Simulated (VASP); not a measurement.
# Si (P6_3/mmc) in VASP: a series of runs

Runs on Si. Level: PBEsol. Tasks: single point, relaxation of cell and atoms.

All numbers are computed with VASP 6.6.1; they aren't measurements. Logs are shortened: lines on timing, memory, paths and dates and some standing lists are left out, and cuts for length are marked.

**1. The crystal as given**

It takes space group P6_3/mmc (No. 194, hexagonal). The conventional cell has a = 2.669 Å, b = 2.669 Å, c = 4.487 Å, α = 90.00°, β = 90.00°, γ = 120.00°. Around Si (site symmetry -6m2) lie 12 Si at 2.67 to 2.72 Å.

This isn't the form of Si at room conditions, which is diamond.

**2. Single point, PBEsol**

INCAR

```
SYSTEM = Si
PREC = Accurate
ENCUT = 520
EDIFF = 1E-7
ISMEAR = -1
SIGMA = 0.1
LREAL = .False.
LASPH = .True.
NELM = 100
ALGO = Normal
ISIF = 2
LWAVE = .False.
LCHARG = .True.
GGA = PS
LELF = .True.
LVHAR = .True.
NBANDS = 11
```

KPOINTS

```
Automatic mesh
0
Gamma
  13 13 7
  0 0 0
```

POSCAR

```
Si
1.0
    2.6689473654      0.0000000000      0.0000000000
   -1.3344736827      2.3113762198      0.0000000000
    0.0000000000      0.0000000000      4.4868377477
Si
2
Direct
    0.3333333333      0.6666666667      0.2500000000
    0.6666666667      0.3333333333      0.7500000000
```

Potentials or basis: VASP PAW PBE potentials, release 64 (Si).

Command:

```console
cat potpaw_PBE.64/Si/POTCAR > POTCAR
mpirun -np 1 vasp_std > vasp.out
```

OUTCAR:

```text
SYSTEM = Si
   PREC = Accurate
   ENCUT = 520
   EDIFF = 1E-7
   ISMEAR = -1
   LREAL = .False.
   LASPH = .True.
   NELM = 100
   ISIF = 2
   GGA = PS

 ion  position               nearest neighbor table
   1  0.333  0.667  0.250-   2 2.72   2 2.72   2 2.72   2 2.72   2 2.72   2 2.72
   2  0.667  0.333  0.750-   1 2.72   1 2.72   1 2.72   1 2.72   1 2.72   1 2.72

  LATTYP: Found a hexagonal cell.
 ALAT       =     2.6689473654
 C/A-ratio  =     1.6811263519

  Lattice vectors:

 A1 = (   2.6689473654,   0.0000000000,   0.0000000000)
 A2 = (  -1.3344736827,   2.3113762198,   0.0000000000)
 A3 = (   0.0000000000,   0.0000000000,   4.4868377477)

Analysis of symmetry for initial positions (statically):
=====================================================================
 Subroutine PRICEL returns:
 Original cell was already a primitive cell.

 Routine SETGRP: Setting up the symmetry group for a
 hexagonal supercell.

 Subroutine GETGRP returns: Found 24 space group operations
 (whereof 12 operations were pure point group operations)
 out of a pool of 24 trial point group operations.

The static configuration has the point symmetry D_3d.
 The point group associated with its full space group is D_6h.

Analysis of symmetry for dynamics (positions and initial velocities):
=====================================================================
 Subroutine PRICEL returns:
 Original cell was already a primitive cell.

 Routine SETGRP: Setting up the symmetry group for a
 hexagonal supercell.

 Subroutine GETGRP returns: Found 24 space group operations
 (whereof 12 operations were pure point group operations)
 out of a pool of 24 trial point group operations.

The dynamic configuration has the point symmetry D_3d.
 The point group associated with its full space group is D_6h.

 Subroutine INISYM returns: Found 24 space group operations
 (whereof 12 operations are pure point group operations),
 and found     1 'primitive' translations

----------------------------------------------------------------------------------------

                                     Primitive cell

  volume of cell :      27.6790

  direct lattice vectors                    reciprocal lattice vectors
     2.668947365  0.000000000  0.000000000     0.374679551  0.216321340  0.000000000
    -1.334473683  2.311376220  0.000000000     0.000000000  0.432642679  0.000000000
     0.000000000  0.000000000  4.486837748     0.000000000  0.000000000  0.222874117

  length of vectors
     2.668947365  2.668947365  4.486837748     0.432642679  0.432642679  0.222874117

  position of ions in fractional coordinates (direct lattice)
     0.333333333  0.666666667  0.250000000
     0.666666667  0.333333333  0.750000000

  ion indices of the primitive-cell ions
   primitive index   ion index
                 1           1
                 2           2

----------------------------------------------------------------------------------------

 KPOINTS: Automatic mesh

Automatic generation of k-mesh.
 Grid dimensions read from file:
 generate k-points for:   13   13    7

 Generating k-lattice:

  Cartesian coordinates                     Fractional coordinates (reciprocal lattice)
     0.028821504  0.016640103  0.000000000     0.076923077 -0.000000000  0.000000000
     0.000000000  0.033280206  0.000000000     0.000000000  0.076923077  0.000000000
     0.000000000  0.000000000  0.031839160     0.000000000  0.000000000  0.142857143

  Length of vectors
     0.033280206  0.033280206  0.031839160

  Shift w.r.t. Gamma in fractional coordinates (k-lattice)
     0.000000000  0.000000000  0.000000000

 Subroutine IBZKPT returns following result:
 ===========================================

 Found     84 irreducible k-points:

 Following reciprocal coordinates:
            Coordinates               Weight
  0.000000  0.000000  0.000000      1.000000
  0.076923 -0.000000  0.000000      6.000000
  0.153846 -0.000000  0.000000      6.000000
  0.230769 -0.000000  0.000000      6.000000
  0.307692 -0.000000  0.000000      6.000000
  0.384615 -0.000000  0.000000      6.000000
[... 16 lines left out ...]
  0.076923 -0.000000  0.142857     12.000000
  0.153846 -0.000000  0.142857     12.000000
 [... further k-points ...]
   k-points           NKPTS =     84   k-points in BZ     NKDIM =     84   number of bands    NBANDS=     11
   number of dos      NEDOS =    301   number of ions     NIONS =      2
   total plane-waves  NPLWV =  14400
   dimension x,y,z NGX =    20 NGY =   20 NGZ =   36
   dimension x,y,z NGXF=    40 NGYF=   40 NGZF=   72
   ions per type =               2
   NGX,Y,Z   is equivalent  to a cutoff of  12.46, 12.46, 13.34 a.u.
   NGXF,Y,Z  is equivalent  to a cutoff of  24.92, 24.92, 26.68 a.u.
 SYSTEM =  Si
   PREC   = accura    normal or accurate (medium, high low for compatibility)
   ISTART =      0    job   : 0-new  1-cont  2-samecut
   ICHARG =      2    charge: 1-file 2-atom 10-const
   ISPIN  =      1    spin polarized calculation?
   LNONCOLLINEAR =      F non collinear calculations
   LSORBIT =      F    spin-orbit coupling
   LASPH  =      T    aspherical Exc in radial PAW
   ENCUT  =  520.0 eV  38.22 Ry    6.18 a.u.   4.96  4.96  8.34*2*pi/ulx,y,z
   NELM   =    100;   NELMIN=  2; NELMDL= -5     # of ELM steps
   EDIFF  = 0.1E-06   stopping-criterion for ELM
   LREAL  =      F    real-space projection
   EDIFFG = 0.1E-05   stopping-criterion for IOM
   NSW    =      0    number of steps for IOM
   IBRION =     -1    ionic relax: 0-MD 1-quasi-New 2-CG
   NFREE  =      0    steps in history (QN), initial steepest desc. (CG)
   ISIF   =      2    stress and relaxation
   ISYM   =      2    0-nonsym 1-usesym 2-fastsym
   POTIM  = 0.5000    time-step for ionic-motion
   TEBEG  =    0.0;   TEEND  =   0.0 temperature during run
   PSTRESS=    0.0 pullay stress
   NELECT =       8.0000    total number of electrons
   NUPDOWN=      -1.0000    fix difference up-down
   EMIN   =  10.00;   EMAX   =-10.00  energy-range for DOS
   EFERMI =   0.00;   METHOD = LEGACY
   ISMEAR =    -1;   SIGMA  =   0.10  broadening in eV -4-tet -1-fermi 0-gaus
   EFERMI_NEDOS =   21; number of points for ismear=-14 and -15
   IALGO  =     38    algorithm
   IMIX   =      4    mixing-type and parameters
     AMIX     =   0.40;   BMIX     =  1.00
     AMIX_MAG =   1.60;   BMIX_MAG =  1.00
  volume/ion in A,a.u.               =      13.84        93.39
  Fermi-wavevector in a.u.,A,eV,Ry     =   1.082400  2.045440 15.940449  1.171590
  Thomas-Fermi vector in A             =   2.218441
   LORBIT       =      0    0 simple, 1 ext, 2 COOP (PROOUT), +10 PAW based schemes
   GGA     = PS    functional components
   LHFCALC =     F    Hartree Fock is set to
   AEXX    =    0.0000 exact exchange contribution
   IVDW    =     0    specifies the selected vdW correction
   LEPSILON=     F    determine dielectric tensor
   LRPA    =     F    only Hartree local field effects (RPA)
 non-spin polarized calculation
  energy-cutoff  :      520.00
  volume of cell :       27.68
 maximum number of plane-waves:       764
 NGX is ok and might be reduce to    20
   NGX =  9   NGY =  9   NGZ = 17

 number of electron       8.0000001 magnetization

 Free energy of the ion-electron system (eV)
  ---------------------------------------------------
  ext. energy  EPLUGINS =         0.00000000
  ---------------------------------------------------
  free energy    TOTEN  =       -10.74643819 eV

  energy without entropy =      -10.72355005  energy(sigma->0) =      -10.73499412

 E-fermi :  10.7080     XC(G=0): -11.4252

 val. band max:       10.7022309681   @ k =   0.3846   0.1538   0.0000
 cond. band min:      10.8607147219   @ k =   0.3077   0.1538   0.2857
 fundamental gap:      0.1584837538
 Fermi energy:        10.7079972207

 k-point     1 :       0.0000    0.0000    0.0000
  band No.  band energies     occupation
      1      -4.1551      2.00000
      2       2.5670      2.00000
      3       3.3375      2.00000
      4      19.6900      0.00000
      5      19.6900      0.00000
      6      20.9725      0.00000
      7      20.9725      0.00000
      8      21.7795      0.00000
      9      21.8951      0.00000
     10      24.1203      0.00000
     11      24.9467      0.00000

 k-point     2 :       0.0769   -0.0000    0.0000
  band No.  band energies     occupation
      1      -3.9941      2.00000
      2       2.7257      2.00000
      3       3.4895      2.00000
      4      17.5246      0.00000
      5      18.5635      0.00000
      6      20.4011      0.00000
      7      21.6835      0.00000
      8      22.1792      0.00000
      9      22.7552      0.00000
     10      23.0565      0.00000
     11      23.9523      0.00000

 k-point     3 :       0.1538   -0.0000    0.0000
  band No.  band energies     occupation
      1      -3.5120      2.00000
      2       3.2001      2.00000
      3       3.9449      2.00000
      4      14.4098      0.00000
      5      17.2201      0.00000
      6      19.3234      0.00000
      7      20.1848      0.00000
      8      20.7121      0.00000
      9      22.1218      0.00000
     10      23.5754      0.00000
     11      23.6088      0.00000
[... 267 lines left out ...]
 k-point    23 :       0.0769   -0.0000    0.1429
  band No.  band energies     occupation
      1      -3.8470      2.00000
      2       1.2133      2.00000
      3       5.2656      2.00000
      4      17.6177      0.00000
      5      18.6871      0.00000
      6      19.0345      0.00000
      7      20.9673      0.00000
      8      22.0523      0.00000
      9      22.1230      0.00000
     10      23.3309      0.00000
     11      24.2010      0.00000

 k-point    24 :       0.1538   -0.0000    0.1429
  band No.  band energies     occupation
      1      -3.3652      2.00000
      2       1.6847      2.00000
      3       5.7224      2.00000
      4      14.5330      0.00000
      5      17.3456      0.00000
      6      18.8821      0.00000
      7      19.0391      0.00000
      8      20.4298      0.00000
      9      21.4294      0.00000
     10      22.7910      0.00000
     11      24.7542      0.00000

 [... further k-points ...]

------------------------ aborting loop because EDIFF is reached ----------------------------------------

  FORCE on cell =-STRESS in cart. coord.  units (eV):
  Direction    XX          YY          ZZ          XY          YZ          ZX
  --------------------------------------------------------------------------------------
  -------------------------------------------------------------------------------------
  Total        0.1981586      0.1981586      0.1973416     -0.0000000      0.0000000      0.0000000
  in kB       11.4702385     11.4702385     11.4229506     -0.0000000      0.0000000      0.0000000
  external PRESSURE =      11.4544759 kB  Pullay stress =       0.0000000 kB

 VOLUME and BASIS-vectors are now :
 -----------------------------------------------------------------------------
  energy-cutoff  :      520.00
  volume of cell :       27.68
      direct lattice vectors                 reciprocal lattice vectors
     2.668947365  0.000000000  0.000000000     0.374679551  0.216321340  0.000000000
    -1.334473683  2.311376220  0.000000000     0.000000000  0.432642679  0.000000000
     0.000000000  0.000000000  4.486837748     0.000000000  0.000000000  0.222874117

 POSITION                                       TOTAL-FORCE (eV/Angst)
 -----------------------------------------------------------------------------------
     -0.00000      1.54092      1.12171         0.000000     -0.000000      0.000000
      1.33447      0.77046      3.36513        -0.000000      0.000000      0.000000
 -----------------------------------------------------------------------------------
    total drift:                               -0.000000      0.000000     -0.000000

  FREE ENERGIE OF THE ION-ELECTRON SYSTEM (eV)
  ---------------------------------------------------
  free  energy   TOTEN  =       -10.7464381899 eV

  energy  without entropy=      -10.7235500490  energy(sigma->0) =      -10.73499412
```

Wall time 11 s (1 thread of Intel Xeon 6975P-C (Granite Rapids), shared host); peak memory 0.14 GiB.

Results:

```yaml
Free_energy: -10.7464 eV
Pressure: 1.1 GPa
Band_gap_on_the_k_mesh: none (metal or under the smearing width)
```

Levels at points of the mesh, in eV from the Fermi level:
| k point | band 1 | band 2 | band 3 | band 4 | band 5 | band 6 | band 7 | band 8 | band 9 |
| --- | --- | --- | --- | --- | --- | --- | --- | --- | --- |
| (0.00, 0.00, 0.00) | -14.86 | -8.14 | -7.37 | 8.98 | 8.98 | 10.26 | 10.26 | 11.07 | 11.19 |

Caveat: the PAW data sets were made with another functional, which shifts forces and pressure a little.

[end of part 1 of 3]
